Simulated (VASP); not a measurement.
## HfO2: gap on the k-mesh against volume scale, fitted and tested on a withheld row

System: HfO2, 4 Hf and 8 O in the cell, space group Pca2_1. From the study “HfO2 with optB86b-vdW: from relaxation to properties”.

Method: optB86b-vdW; plane waves and PAW (Hf_pv, O) (VASP 6.6.1). Settings shared by all rows: PAW datasets (Hf_pv, O), PAW release PBE 64, 5×5×5 k-mesh, ENCUT 520 eV, ISMEAR 0, SIGMA 0.05 eV. Spin-orbit coupling is left out, and with elements this heavy it would split and shift bands near the edges, and it can change the kind of a small gap. No search among competing phases was made, and a listed structure need not be the one stable at ambient conditions. All values are for a static lattice at zero temperature.

Results; the value marked ? is withheld:

| volume scale | gap on the k-mesh (eV) |
| --- | --- |
| 0.94 | 4.6153 |
| 0.96 | 4.5420 |
| 0.98 | 4.4693 |
| 1 | 4.3972 |
| 1.02 | ? |
| 1.04 | 4.2554 |
| 1.06 | 4.1859 |

Q: Choose a law, fit it, and give the withheld gap on the k-mesh (volume scale = 1.02).

**Law.** While the same band edges bound the gap, it moves smoothly with the deformation; a parabola in u = ln(V/1) holds the slope and its change. In symbols, E_g = c0 + c1 u + c2 u², with gap on the k-mesh in eV.

**Fit.** Least squares on 6 rows gives c0 = 4.39725, c1 = -3.57882 and c2 = -0.864265.

| volume scale | u | computed | fit | computed − fit |
| --- | --- | --- | --- | --- |
| 0.94 | -0.061875 | 4.6153 | 4.61538 | -0.00008 |
| 0.96 | -0.040822 | 4.5420 | 4.54190 | 0.00010 |
| 0.98 | -0.020203 | 4.4693 | 4.46920 | 0.00010 |
| 1 | 0 | 4.3972 | 4.39725 | -0.00005 |
| 1.04 | 0.039221 | 4.2554 | 4.25556 | -0.00016 |
| 1.06 | 0.058269 | 4.1859 | 4.18578 | 0.00012 |

The slope at u = 0 is -3.58 eV per unit of ln V, the volume deformation potential of the gap.

**Prediction.** At volume scale = 1.02, u = 0.019803, so the law predicts 4.32604 eV. The computed value is 4.3259 eV, 0.00014 below the prediction (under 0.1 % of it). The row lies between fitted rows, so this is an interpolation. The miss is 1.3 times the rms residual of the fit, 0.00011.

Measured cost of this study's runs, whether or not they are used above (VASP, SCF, optB86b-vdW, HfO2, 12 atoms, k-mesh 5×5×5, cutoff 520 eV): 7 runs, 65 to 75 s each, on 8 MPI ranks of Intel Xeon 6975P-C (Granite Rapids), shared host.

[Hosts, paths, dates, database ids (printed as entryN), source tags and the programs' standing remarks are cut or masked in the printed files.]

[A measured line is paired with the nearest computed mode of its activity, which favours agreement.]

[In band tables of VASP the shares of atoms and orbitals are scaled to a sum of 1 inside the atoms' spheres.]
